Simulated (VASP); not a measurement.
# CuSe2 (Pnnm) in VASP: single point with r2SCAN

Aim: the single point of CuSe2 with r2SCAN.

All numbers are computed with VASP 6.6.1; they aren't measurements. Logs are shortened: lines on timing, memory, paths and dates and some standing lists are left out, and cuts for length are marked.

**1. The cell of the first run**

It takes space group Pnnm (No. 58, orthorhombic). The conventional cell has a = 5.025 Å, b = 6.194 Å, c = 3.745 Å, α = 90.00°, β = 90.00°, γ = 90.00°. Within 3.4 Å of Cu (site symmetry 2/m) lie 6 Se at 2.56 Å. Within 3.1 Å of Se (site symmetry m) lie 1 Se at 2.33 Å and 3 Cu at 2.56 Å.

**2. Single point, r2SCAN**

POSCAR

```
CuSe2
1.0
    5.0252000000      0.0000000000      0.0000000000
    0.0000000000      6.1941000000      0.0000000000
    0.0000000000      0.0000000000      3.7447000000
Cu Se
2 4
Direct
    0.0000000000      0.0000000000      0.0000000000
    0.5000000000      0.5000000000      0.5000000000
    0.8165000000      0.6151000000      0.0000000000
    0.1835000000      0.3849000000      0.0000000000
    0.3165000000      0.8849000000      0.5000000000
    0.6835000000      0.1151000000      0.5000000000
```

INCAR.step1

```
SYSTEM = CuSe2
PREC = Accurate
ENCUT = 660
ISMEAR = 0
SIGMA = 0.1
LREAL = .False.
LASPH = .True.
NELM = 120
NBANDS = 32
GGA = PE
ALGO = Normal
EDIFF = 1E-5
LWAVE = .True.
LCHARG = .False.
GGA_COMPAT = .False.
```

INCAR.step2

```
SYSTEM = CuSe2
PREC = Accurate
ENCUT = 660
EDIFF = 1E-6
ISMEAR = 0
SIGMA = 0.1
LREAL = .False.
LASPH = .True.
NELM = 120
ALGO = Normal
ISIF = 2
LWAVE = .False.
LCHARG = .False.
METAGGA = R2SCAN
LMIXTAU = .True.
NBANDS = 32
ISTART = 1
GGA_COMPAT = .False.
```

KPOINTS

```
regular mesh
0
Gamma
  4 4 6
  0 0 0
```

Potentials or basis: VASP PAW PBE potentials, release 64 (Cu, Se).

Started as:

```sh
$ cat potpaw_PBE.64/Cu/POTCAR potpaw_PBE.64/Se/POTCAR > POTCAR
$ cp INCAR.step1 INCAR
$ mpirun -np 1 vasp_std > vasp.out
$ cp INCAR.step2 INCAR
$ mpirun -np 1 vasp_std > vasp.out
```

OUTCAR:

```text
SYSTEM = CuSe2
   PREC = Accurate
   ENCUT = 660
   EDIFF = 1E-6
   ISMEAR = 0
   LREAL = .False.
   LASPH = .True.
   NELM = 120
   ISIF = 2
   METAGGA = R2SCAN
   ISTART = 1

 ion  position               nearest neighbor table
   1  0.000  0.000  0.000-   3 2.56   4 2.56   5 2.56   6 2.56   5 2.56   6 2.56
   2  0.500  0.500  0.500-   5 2.56   6 2.56   3 2.56   4 2.56   3 2.56   4 2.56
   3  0.816  0.615  0.000-   4 2.33   1 2.56   2 2.56   2 2.56
   4  0.184  0.385  0.000-   3 2.33   1 2.56   2 2.56   2 2.56
   5  0.316  0.885  0.500-   6 2.33   2 2.56   1 2.56   1 2.56
   6  0.684  0.115  0.500-   5 2.33   2 2.56   1 2.56   1 2.56

  LATTYP: Found a simple orthorhombic cell.
 ALAT       =     3.7447000000
 B/A-ratio  =     1.3419499559
 C/A-ratio  =     1.6540977915

  Lattice vectors:

 A1 = (   0.0000000000,   0.0000000000,   3.7447000000)
 A2 = (   5.0252000000,   0.0000000000,   0.0000000000)
 A3 = (   0.0000000000,   6.1941000000,   0.0000000000)

Analysis of symmetry for initial positions (statically):
=====================================================================
 Subroutine PRICEL returns:
 Original cell was already a primitive cell.

 Routine SETGRP: Setting up the symmetry group for a
 simple orthorhombic supercell.

 Subroutine GETGRP returns: Found  8 space group operations
 (whereof  4 operations were pure point group operations)
 out of a pool of  8 trial point group operations.

The static configuration has the point symmetry C_2h.
 The point group associated with its full space group is D_2h.

Analysis of symmetry for dynamics (positions and initial velocities):
=====================================================================
 Subroutine PRICEL returns:
 Original cell was already a primitive cell.

 Routine SETGRP: Setting up the symmetry group for a
 simple orthorhombic supercell.

 Subroutine GETGRP returns: Found  8 space group operations
 (whereof  4 operations were pure point group operations)
 out of a pool of  8 trial point group operations.

The dynamic configuration has the point symmetry C_2h.
 The point group associated with its full space group is D_2h.

 Subroutine INISYM returns: Found  8 space group operations
 (whereof  4 operations are pure point group operations),
 and found     1 'primitive' translations

----------------------------------------------------------------------------------------

                                     Primitive cell

  volume of cell :     116.5597

  direct lattice vectors                    reciprocal lattice vectors
     5.025200000  0.000000000  0.000000000     0.198997055  0.000000000  0.000000000
     0.000000000  6.194100000  0.000000000     0.000000000  0.161443955  0.000000000
     0.000000000  0.000000000  3.744700000     0.000000000  0.000000000  0.267044089

  length of vectors
     5.025200000  6.194100000  3.744700000     0.198997055  0.161443955  0.267044089

  position of ions in fractional coordinates (direct lattice)
     0.000000000  0.000000000  0.000000000
     0.500000000  0.500000000  0.500000000
     0.816500000  0.615100000  0.000000000
     0.183500000  0.384900000  0.000000000
     0.316500000  0.884900000  0.500000000
     0.683500000  0.115100000  0.500000000

  ion indices of the primitive-cell ions
   primitive index   ion index
                 1           1
                 2           2
                 3           3
                 4           4
                 5           5
                 6           6

----------------------------------------------------------------------------------------

 KPOINTS: regular mesh

Automatic generation of k-mesh.
 Grid dimensions read from file:
 generate k-points for:    4    4    6

 Generating k-lattice:

  Cartesian coordinates                     Fractional coordinates (reciprocal lattice)
     0.049749264  0.000000000  0.000000000     0.250000000  0.000000000  0.000000000
     0.000000000  0.040360989  0.000000000     0.000000000  0.250000000  0.000000000
     0.000000000  0.000000000  0.044507348     0.000000000  0.000000000  0.166666667

  Length of vectors
     0.049749264  0.040360989  0.044507348

  Shift w.r.t. Gamma in fractional coordinates (k-lattice)
     0.000000000  0.000000000  0.000000000

 Subroutine IBZKPT returns following result:
 ===========================================

 Found     36 irreducible k-points:

 Following reciprocal coordinates:
            Coordinates               Weight
  0.000000  0.000000  0.000000      1.000000
  0.250000  0.000000  0.000000      2.000000
  0.500000  0.000000  0.000000      1.000000
  0.000000  0.250000  0.000000      2.000000
  0.250000  0.250000  0.000000      4.000000
  0.500000  0.250000  0.000000      2.000000
[... 16 lines left out ...]
  0.250000  0.250000  0.333333      8.000000
  0.500000  0.250000  0.333333      4.000000
 [... further k-points ...]
   k-points           NKPTS =     36   k-points in BZ     NKDIM =     36   number of bands    NBANDS=     32
   number of dos      NEDOS =    301   number of ions     NIONS =      6
   total plane-waves  NPLWV =  72576
   dimension x,y,z NGX =    42 NGY =   54 NGZ =   32
   dimension x,y,z NGXF=    84 NGYF=  108 NGZF=   64
   ions per type =               2   4
   NGX,Y,Z   is equivalent  to a cutoff of  13.89, 14.49, 14.21 a.u.
   NGXF,Y,Z  is equivalent  to a cutoff of  27.79, 28.99, 28.41 a.u.
 SYSTEM =  CuSe2
   PREC   = accura    normal or accurate (medium, high low for compatibility)
   ISTART =      1    job   : 0-new  1-cont  2-samecut
   ICHARG =      0    charge: 1-file 2-atom 10-const
   ISPIN  =      1    spin polarized calculation?
   LNONCOLLINEAR =      F non collinear calculations
   LSORBIT =      F    spin-orbit coupling
   LASPH  =      T    aspherical Exc in radial PAW
   ENCUT  =  660.0 eV  48.51 Ry    6.96 a.u.  10.53 12.97  7.84*2*pi/ulx,y,z
   NELM   =    120;   NELMIN=  2; NELMDL=  0     # of ELM steps
   EDIFF  = 0.1E-05   stopping-criterion for ELM
   LREAL  =      F    real-space projection
   EDIFFG = 0.1E-04   stopping-criterion for IOM
   NSW    =      0    number of steps for IOM
   IBRION =     -1    ionic relax: 0-MD 1-quasi-New 2-CG
   NFREE  =      0    steps in history (QN), initial steepest desc. (CG)
   ISIF   =      2    stress and relaxation
   ISYM   =      2    0-nonsym 1-usesym 2-fastsym
   POTIM  = 0.5000    time-step for ionic-motion
   TEBEG  =    0.0;   TEEND  =   0.0 temperature during run
   PSTRESS=    0.0 pullay stress
   NELECT =      46.0000    total number of electrons
   NUPDOWN=      -1.0000    fix difference up-down
   EMIN   =  10.00;   EMAX   =-10.00  energy-range for DOS
   EFERMI =   0.00;   METHOD = LEGACY
   ISMEAR =     0;   SIGMA  =   0.10  broadening in eV -4-tet -1-fermi 0-gaus
   EFERMI_NEDOS =   21; number of points for ismear=-14 and -15
   IALGO  =     38    algorithm
   IMIX   =      4    mixing-type and parameters
     AMIX     =   0.40;   BMIX     =  1.00
     AMIX_MAG =   1.60;   BMIX_MAG =  1.00
  volume/ion in A,a.u.               =      19.43       131.10
  Fermi-wavevector in a.u.,A,eV,Ry     =   1.200820  2.269221 19.619175  1.441969
  Thomas-Fermi vector in A             =   2.336646
   LORBIT       =      0    0 simple, 1 ext, 2 COOP (PROOUT), +10 PAW based schemes
   METAGGA = R2SCAN    functional components
   LHFCALC =     F    Hartree Fock is set to
   AEXX    =    0.0000 exact exchange contribution
   IVDW    =     0    specifies the selected vdW correction
   LEPSILON=     F    determine dielectric tensor
   LRPA    =     F    only Hartree local field effects (RPA)
 non-spin polarized calculation
 Gauss-broadening in eV      SIGMA  =   0.10
  energy-cutoff  :      660.00
  volume of cell :      116.56
 maximum number of plane-waves:      4516
   NGX = 21   NGY = 25   NGZ = 15

 number of electron      45.9999992 magnetization

 Free energy of the ion-electron system (eV)
  ---------------------------------------------------
  ext. energy  EPLUGINS =         0.00000000
  ---------------------------------------------------
  free energy    TOTEN  =       -79.73314711 eV

  energy without entropy =      -79.71895048  energy(sigma->0) =      -79.72604879

 E-fermi :   4.8444     XC(G=0): -10.8576

 val. band max:        4.8276842976   @ k =   0.5000   0.2500   0.1667
 cond. band min:       4.8511858903   @ k =   0.0000   0.5000   0.1667
 fundamental gap:      0.0235015927
 Fermi energy:         4.8443764376

 k-point     1 :       0.0000    0.0000    0.0000
  band No.  band energies     occupation
      1     -11.5334      2.00000
      2     -10.2693      2.00000
      3      -7.8185      2.00000
      4      -7.4291      2.00000
      5      -1.7242      2.00000
      6      -0.7130      2.00000
[... 24 lines left out ...]
     31      11.7690      0.00000
     32      12.7730      0.00000

 k-point     2 :       0.2500    0.0000    0.0000
  band No.  band energies     occupation
      1     -11.2981      2.00000
      2     -10.3272      2.00000
      3      -7.9196      2.00000
      4      -7.8400      2.00000
      5      -1.7035      2.00000
      6      -1.1704      2.00000
[... 24 lines left out ...]
     31      12.4822      0.00000
     32      12.5218      0.00000

 k-point     3 :       0.5000    0.0000    0.0000
  band No.  band energies     occupation
      1     -10.7331      2.00000
      2     -10.7331      2.00000
      3      -8.0971      2.00000
      4      -8.0971      2.00000
      5      -1.8990      2.00000
      6      -1.8990      2.00000
[... 24 lines left out ...]
     31      12.3591      0.00000
     32      12.3591      0.00000

 k-point     4 :       0.0000    0.2500    0.0000
  band No.  band energies     occupation
      1     -11.3865      2.00000
      2     -10.5102      2.00000
      3      -7.7086      2.00000
      4      -7.4483      2.00000
      5      -1.7758      2.00000
      6      -1.1464      2.00000
[... 654 lines left out ...]
     31      12.2592      0.00000
     32      13.1286      0.00000

 k-point    23 :       0.2500    0.2500    0.3333
  band No.  band energies     occupation
      1     -10.7395      2.00000
      2     -10.3606      2.00000
      3      -7.6759      2.00000
      4      -7.6070      2.00000
      5      -1.5810      2.00000
      6      -1.0033      2.00000
[... 24 lines left out ...]
     31      12.4520      0.00000
     32      13.0445      0.00000

 k-point    24 :       0.5000    0.2500    0.3333
  band No.  band energies     occupation
      1     -10.4411      2.00000
      2     -10.4411      2.00000
      3      -7.8620      2.00000
      4      -7.8620      2.00000
      5      -1.2455      2.00000
      6      -1.2455      2.00000
[... 24 lines left out ...]
     31      12.0860      0.00000
     32      12.0860      0.00000

 [... further k-points ...]

------------------------ aborting loop because EDIFF is reached ----------------------------------------

  FORCE on cell =-STRESS in cart. coord.  units (eV):
  Direction    XX          YY          ZZ          XY          YZ          ZX
  --------------------------------------------------------------------------------------
  -------------------------------------------------------------------------------------
  Total        0.3389347      0.4913789      0.3490480      0.0000000      0.0000000      0.0000000
  in kB        4.6588427      6.7542707      4.7978549      0.0000000      0.0000000      0.0000000
  external PRESSURE =       5.4036561 kB  Pullay stress =       0.0000000 kB

 VOLUME and BASIS-vectors are now :
 -----------------------------------------------------------------------------
  energy-cutoff  :      660.00
  volume of cell :      116.56
      direct lattice vectors                 reciprocal lattice vectors
     5.025200000  0.000000000  0.000000000     0.198997055  0.000000000  0.000000000
     0.000000000  6.194100000  0.000000000     0.000000000  0.161443955  0.000000000
     0.000000000  0.000000000  3.744700000     0.000000000  0.000000000  0.267044089

 POSITION                                       TOTAL-FORCE (eV/Angst)
 -----------------------------------------------------------------------------------
      0.00000      0.00000      0.00000         0.000000      0.000000      0.000000
      2.51260      3.09705      1.87235         0.000000      0.000000      0.000000
      4.10308      3.80999      0.00000        -0.086619     -0.019238     -0.000000
      0.92212      2.38411      0.00000         0.086619      0.019238      0.000000
      1.59048      5.48116      1.87235        -0.086619      0.019238     -0.000000
      3.43472      0.71294      1.87235         0.086619     -0.019238      0.000000
 -----------------------------------------------------------------------------------
    total drift:                               -0.000000     -0.000000     -0.000000

  FREE ENERGIE OF THE ION-ELECTRON SYSTEM (eV)
  ---------------------------------------------------
  free  energy   TOTEN  =       -79.7331471111 eV

  energy  without entropy=      -79.7189504764  energy(sigma->0) =      -79.72604879
```

Wall time 23 min (1 thread of Intel Xeon 8259CL, shared host); peak memory 0.39 GiB.

What came out:

```
Free energy            : -79.7331 eV
Pressure               : 0.5 GPa
Largest force          : 0.089 eV/Å
Band gap on the k mesh : zero (bands 23 and 24 overlap by 1.89 eV)
```

Forces in eV/Å, atoms in the order of the input:
```
Cu   0.000  0.000  0.000
Cu   0.000  0.000  0.000
Se  -0.087 -0.019  0.000
Se   0.087  0.019  0.000
Se  -0.087  0.019  0.000
Se   0.087 -0.019  0.000
```

Stress tensor (GPa, compression positive):
```
0.47 0.00 0.00
0.00 0.68 0.00
0.00 0.00 0.48
```

Caveat: the PAW data sets were made with another functional, which shifts forces and pressure a little.

The gap in the log of VASP goes by the Fermi energy; the results here count the filled bands.